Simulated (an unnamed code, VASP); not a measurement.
# CuCl in two plane-wave programs, part 2 of 2

One calculation is typed for both programs; each brings its own data sets. How far apart do they land? Of the first pair: The cell is taken from a series of runs on this material, whose earlier steps may have relaxed, scaled, displaced or heated it; both programs get it as it stands.

VASP 6.6.1 and the unnamed code.

So far: The starting structure; VASP: relaxation of cell and atoms, PBEsol; the unnamed code: relaxation of cell and atoms, PBEsol.

**4. Side by side**

Known differences besides the potentials themselves: the data sets hold 52 valence electrons in the unnamed code (on its PAW soft_1 files) and 36 in VASP; the cutoff is 420 eV in the unnamed code and 600 eV in VASP; the unnamed code makes its cores anew for this functional, VASP keeps those of its PBE data sets; the unnamed code adds a Pulay correction to the stress that steers its cell, VASP none. Total energies have different zeros and are not compared.

Compared:

```csv
quantity,unnamed code,VASP,difference
volume (Å³),73.97,74.33,-0.48 %
"edge a after relaxation, in the typed setting (Å)",3.717,3.723,-0.15 %
"edge c after relaxation, in the typed setting (Å)",6.183,6.194,-0.17 %
```

**5. The unnamed code: relaxation, PBEsol**

This run makes the geometry at which the two programs are then compared.

The structure compared here is the end of the unnamed-code relaxation.

Input file input.yaml:

```yaml
crystal:
  lattice:
    - [3.6792159826, 0.0, 0.0]
    - [-1.8396079913, 3.1862945069, 0.0]
    - [0.0, 0.0, 6.1208596168]
  atoms:
    - { symbol: Cu, position: [0.3333333333, 0.6666666667, 0.0086890026] }
    - { symbol: Cu, position: [0.6666666667, 0.3333333333, 0.5086890026] }
    - { symbol: Cl, position: [0.3333333333, 0.6666666667, 0.3763109974] }
    - { symbol: Cl, position: [0.6666666667, 0.3333333333, 0.8763109974] }
kpoints:
  mp_grid: { grid: [12, 12, 6] }
hamiltonian:
  xc: pbesol
  pseudopotentials: { kind: paw, paw: { folder: soft_1 }, xc_functional: pbe }
scf:
  occupations: { method: fixed }
output:
  forces: true
  stress: true
  eigenvalues: true
relax:
  adjacent_minimum: "off"
  f_tol: 0.001
  max_steps: 60
  cell: { stress_tol: 0.01, fix: [volume] }
```

Launch:

```bash
> dft run input.yaml --threads 4 --pin off --max-ram 10240MiB --backend cpu --events-out ev --progress --plain --runs-dir out
```

Numbers of over 12 decimals in the logs are rounded to 6 here.

The log of the run:

```text
[...]
Crystal: 4 atoms, lattice volume = 71.755 Å³
Basis set: ecut = 420 eV, 1401 PW (Γ), exchange–correlation on 50×50×90 points (8 copies of the dense FFT grid, shifted against one another)
Bands: 32, of which v1, the nominal top of the filled ones, is band 26 counted from 1 (25 counted from 0)
Symmetry: 12 space group operations
[...]
k-points: 76 of 864 (time reversal used)
[...]
--- Relaxed structure (5 steps of the walk, 5 accepted, 1 SCFs on fresh bases) ---
[...]
cell:  # Å, volume = 71.7552 Å³
    - [3.670265, 3.3207184539670893e-19, 0]
    - [-1.835132, 3.178542, 0]
    - [0, 0, 6.150752]
  atoms:
    - { symbol: Cu, position: [0.333333, 0.666667, 0.00987968] }
    - { symbol: Cu, position: [0.666667, 0.333333, 0.509880] }
    - { symbol: Cl, position: [0.333333, 0.666667, 0.375120] }
    - { symbol: Cl, position: [0.666667, 0.333333, 0.875120] }
[key lines of the parts left out:]
SCF converged after 9 iterations
Free energy (F): -15300.629801 eV
Fermi energy:    8.462429 eV
P = ⅓ Tr σ = 2.0195 GPa (20.195 kbar)
```

Wall time 31 s (4 threads of Arm Neoverse V1, shared host); peak memory 0.45 GiB.

**6. VASP: single point, PBEsol, pair 2**

The same cell, functional and mesh now go to VASP, with its own data sets.

Input file INCAR:

```
SYSTEM = CuCl
PREC = Accurate
ENCUT = 600
EDIFF = 1E-06
NELM = 120
ISMEAR = 0
SIGMA = 0.01
LREAL = .FALSE.
ALGO = Normal
GGA = PS
NBANDS = 24
LASPH = .TRUE.
LORBIT = 11
LWAVE = .FALSE.
LCHARG = .FALSE.
ISIF = 2
GGA_COMPAT = .FALSE.
EFERMI = MIDGAP
KPAR = 2
```

Input file POSCAR:

```
CuCl
1.0
    3.6702647194      0.0000000000      0.0000000000
   -1.8351323597      3.1785424856      0.0000000000
    0.0000000000      0.0000000000      6.1507518679
Cu Cl
2 2
Direct
    0.3333333334      0.6666666668      0.0098796831
    0.6666666668      0.3333333334      0.5098796831
    0.3333333334      0.6666666668      0.3751203169
    0.6666666668      0.3333333334      0.8751203169
```

Input file KPOINTS:

```
Automatic mesh
0
Gamma
12 12 6
0 0 0
```

The projector-augmented-wave data sets are Cu and Cl (PBE family, release 64).

Launch:

```bash
> mpirun -np 2 vasp_std
```

The log of the run:

```text
[banner, memory and clock lines left out]
running    2 mpi-ranks, on    1 nodes
[...]
[... a notice as in an earlier step ...]

 LDA part: xc-table for (Slater+PW92), standard interpolation
 POSCAR, INCAR and KPOINTS ok, starting setup
[...]
entering main loop
       N       E                     dE             d eps       ncg     rms          rms(c)
DAV:   1     0.325377943337E+03    0.32538E+03   -0.18044E+04  3648   0.215E+03
DAV:   2     0.282865498716E+02   -0.29709E+03   -0.28500E+03  3688   0.394E+02
DAV:   3    -0.128578076398E+02   -0.41144E+02   -0.40384E+02  5216   0.164E+02
DAV:   4    -0.146169932754E+02   -0.17592E+01   -0.17548E+01  4752   0.328E+01
[...]
DAV:  11    -0.141024884311E+02   -0.12195E-04   -0.12039E-04  5816   0.101E-01    0.271E-02
DAV:  12    -0.141024933201E+02   -0.48890E-05   -0.17650E-05  5960   0.799E-02    0.161E-02
DAV:  13    -0.141024938499E+02   -0.52982E-06   -0.18296E-06  3784   0.149E-02
   1 F= -.14102494E+02 E0= -.14102494E+02  d E =0.000000E+00
```

Parts of OUTCAR (step 6):

```text
  Total        1.0331318      1.0331318      1.0517618      0.0000000      0.0000000      0.0000000
  in kB       23.0681461     23.0681461     23.4841236      0.0000000      0.0000000      0.0000000
  external PRESSURE =      23.2068053 kB  Pullay stress =       0.0000000 kB

 POSITION                                       TOTAL-FORCE (eV/Angst)
 -----------------------------------------------------------------------------------
      0.00000      2.11903      0.06077         0.000000     -0.000000      0.001081
      1.83513      1.05951      3.13614        -0.000000      0.000000      0.001081
      0.00000      2.11903      2.30727         0.000000      0.000000     -0.001081
      1.83513      1.05951      5.38265        -0.000000     -0.000000     -0.001081
 -----------------------------------------------------------------------------------
    total drift:                               -0.000001     -0.000001     -0.000332

  FREE ENERGIE OF THE ION-ELECTRON SYSTEM (eV)
  ---------------------------------------------------
  free  energy   TOTEN  =       -14.1024938499 eV

  energy  without entropy=      -14.1024938499  energy(sigma->0) =      -14.10249385

[... 1 part as in an earlier step ...]

[... 2 further parts left out ...]
[key lines of the parts left out:]
E-fermi :   5.0987
```

The run ends at a pressure of 2.32 GPa, with forces up to 0.0011 eV/Å.

**7. Comparison**

What differs besides the data sets and the points named for the pairs above, as far as they apply: fixed occupations in the unnamed code, narrow Gaussian smearing in VASP; the data sets hold 52 valence electrons in the unnamed code (on its PAW soft_1 files) and 36 in VASP; the unnamed code's pressure holds a Pulay correction, VASP's none. Total energies have different zeros and are not compared.

Both answers:

```
              quantity  unnamed  VASP  difference
        pressure (GPa)    2.02   2.32       -0.30
gap on the k mesh (eV)   0.667  0.671      -0.003
```

A gap on the mesh is an upper bound, since the band edges may lie between its points.

**8. The unnamed code: relaxation, PBEsol**

This run makes the geometry at which the two programs are then compared. The cell compared in this pair holds 76.19 Å³, against 71.76 Å³ for the pair before.

The structure compared here is the end of the unnamed-code relaxation.

input.yaml, as its differences from that of step 5:

```diff
@@ -2,5 +2,5 @@
   lattice:
-    - [3.6792159826, 0.0, 0.0]
-    - [-1.8396079913, 3.1862945069, 0.0]
-    - [0.0, 0.0, 6.1208596168]
+    - [3.7535636091, 0.0, 0.0]
+    - [-1.8767818046, 3.2506814402, 0.0]
+    - [0.0, 0.0, 6.2445466706]
   atoms:
```

Launch:

```bash
> dft run input.yaml --threads 4 --pin off --max-ram 10240MiB --backend cpu --events-out ev --progress --plain --runs-dir out
```

The log of the run:

```text
[...]
Crystal: 4 atoms, lattice volume = 76.194 Å³
Basis set: ecut = 420 eV, 1521 PW (Γ), exchange–correlation on 54×54×90 points (8 copies of the dense FFT grid, shifted against one another)
Bands: 32, of which v1, the nominal top of the filled ones, is band 26 counted from 1 (25 counted from 0)
Symmetry: 12 space group operations
[...]
k-points: 76 of 864 (time reversal used)
[...]
cell:  # Å, volume = 76.1937 Å³
    - [3.759429, 2.891264157519264e-11, 1.6448214526686867e-19]
    - [-1.879714, 3.255761, 0]
    - [2.736376786335086e-19, 0, 6.225077]
  atoms:
    - { symbol: Cu, position: [0.333333, 0.666667, 0.00792731] }
    - { symbol: Cu, position: [0.666667, 0.333333, 0.507927] }
    - { symbol: Cl, position: [0.333333, 0.666667, 0.377073] }
    - { symbol: Cl, position: [0.666667, 0.333333, 0.877073] }
[key lines of the parts left out:]
SCF converged after 9 iterations
Free energy (F): -15300.631253 eV
Fermi energy:    7.627011 eV
P = ⅓ Tr σ = -1.6979 GPa (-16.979 kbar)
```

The job ended after 30 s (4 threads of Arm Neoverse V1, shared host; peak memory 0.46 GiB).

**9. VASP: single point, PBEsol, pair 3**

The same cell, functional and mesh now go to VASP, with its own data sets.

INCAR is that of step 6.

Input file POSCAR:

```
CuCl
1.0
    3.7594287747      0.0000000000      0.0000000000
   -1.8797143874      3.2557608226      0.0000000000
    0.0000000000      0.0000000000      6.2250773670
Cu Cl
2 2
Direct
    0.3333333334      0.6666666668      0.0079273085
    0.6666666668      0.3333333334      0.5079273085
    0.3333333334      0.6666666668      0.3770726915
    0.6666666668      0.3333333334      0.8770726915
```

KPOINTS is that of step 6.

Launch:

```bash
> mpirun -np 2 vasp_std
```

The log of the run:

```text
[... set-up lines as in an earlier step ...]
 entering main loop
       N       E                     dE             d eps       ncg     rms          rms(c)
DAV:   1     0.322078130810E+03    0.32208E+03   -0.17792E+04  3648   0.210E+03
DAV:   2     0.270442551722E+02   -0.29503E+03   -0.28302E+03  3680   0.385E+02
DAV:   3    -0.129693335749E+02   -0.40014E+02   -0.39281E+02  5296   0.160E+02
DAV:   4    -0.145647246727E+02   -0.15954E+01   -0.15910E+01  4680   0.317E+01
[...]
DAV:  12    -0.141125984702E+02   -0.39424E-05   -0.46645E-05  5472   0.140E-01    0.163E-02
DAV:  13    -0.141125974262E+02    0.10441E-05   -0.56443E-06  4088   0.597E-02    0.289E-03
DAV:  14    -0.141125975582E+02   -0.13208E-06   -0.89210E-07  2872   0.132E-02
   1 F= -.14112598E+02 E0= -.14112598E+02  d E =0.000000E+00
```

OUTCAR, selected parts (step 9):

```text
  Total       -0.6653897     -0.6653897     -0.6562900      0.0000000      0.0000000      0.0000000
  in kB      -13.9916054    -13.9916054    -13.8002593      0.0000000      0.0000000      0.0000000
  external PRESSURE =     -13.9278234 kB  Pullay stress =       0.0000000 kB

 POSITION                                       TOTAL-FORCE (eV/Angst)
 -----------------------------------------------------------------------------------
     -0.00000      2.17051      0.04935        -0.000000      0.000000      0.000534
      1.87971      1.08525      3.16189         0.000000     -0.000000      0.000534
     -0.00000      2.17051      2.34731         0.000000      0.000000     -0.000534
      1.87971      1.08525      5.45985        -0.000000      0.000000     -0.000534
 -----------------------------------------------------------------------------------
    total drift:                               -0.000000     -0.000000      0.001187

  FREE ENERGIE OF THE ION-ELECTRON SYSTEM (eV)
  ---------------------------------------------------
  free  energy   TOTEN  =       -14.1125975582 eV

  energy  without entropy=      -14.1125975582  energy(sigma->0) =      -14.11259756

[... 1 part as in an earlier step ...]

[... 2 further parts left out ...]
[key lines of the parts left out:]
E-fermi :   4.4111
```

The run ends at a pressure of -1.39 GPa, with forces up to 5.3e-4 eV/Å.

**10. Comparison**

What differs besides the data sets and the points named for the pairs above, as far as they apply: the data sets hold 52 valence electrons in the unnamed code (on its PAW soft_1 files) and 36 in VASP. Total energies have different zeros and are not compared.

Both answers:

```csv
quantity,unnamed code,VASP,difference
pressure (GPa),-1.70,-1.39,-0.31
gap on the k mesh (eV),0.534,0.536,-0.002
```

A gap on the mesh is an upper bound, since the band edges may lie between its points.

**11. Results**

- difference in volume (relaxation of cell and atoms, PBEsol): -0.48 %
- difference in gap on the k mesh (single point, PBEsol, pair 2): -0.0032 eV
- difference in gap on the k mesh (single point, PBEsol, pair 3): -0.0021 eV

**Reading.** The difference in volume is -0.48 % (relaxation of cell and atoms, PBEsol), within the 1.2 % picked in this series as the mark of a large difference, as far as the stopping tolerances let one tell. The data sets hold unlike numbers of valence electrons (52 in the unnamed code and 36 in VASP), so part of the differences may come from the potentials. How closely two codes agree says nothing of how well the functional describes the real material.

[Lines on the potential files, build, host, timing and source positions are cut from VASP's logs without a mark.]

[Logs are printed without paths, hosts, clocks, repeated set-up lines and the standing remarks that a program may print on its own settings, such as how far it seeks lower states.]

[Hosts, paths, dates, database ids (printed as entryN), source tags and the programs' standing remarks are cut or masked in the printed files.]

[VASP runs that did not converge can be left out without a line of their own.]
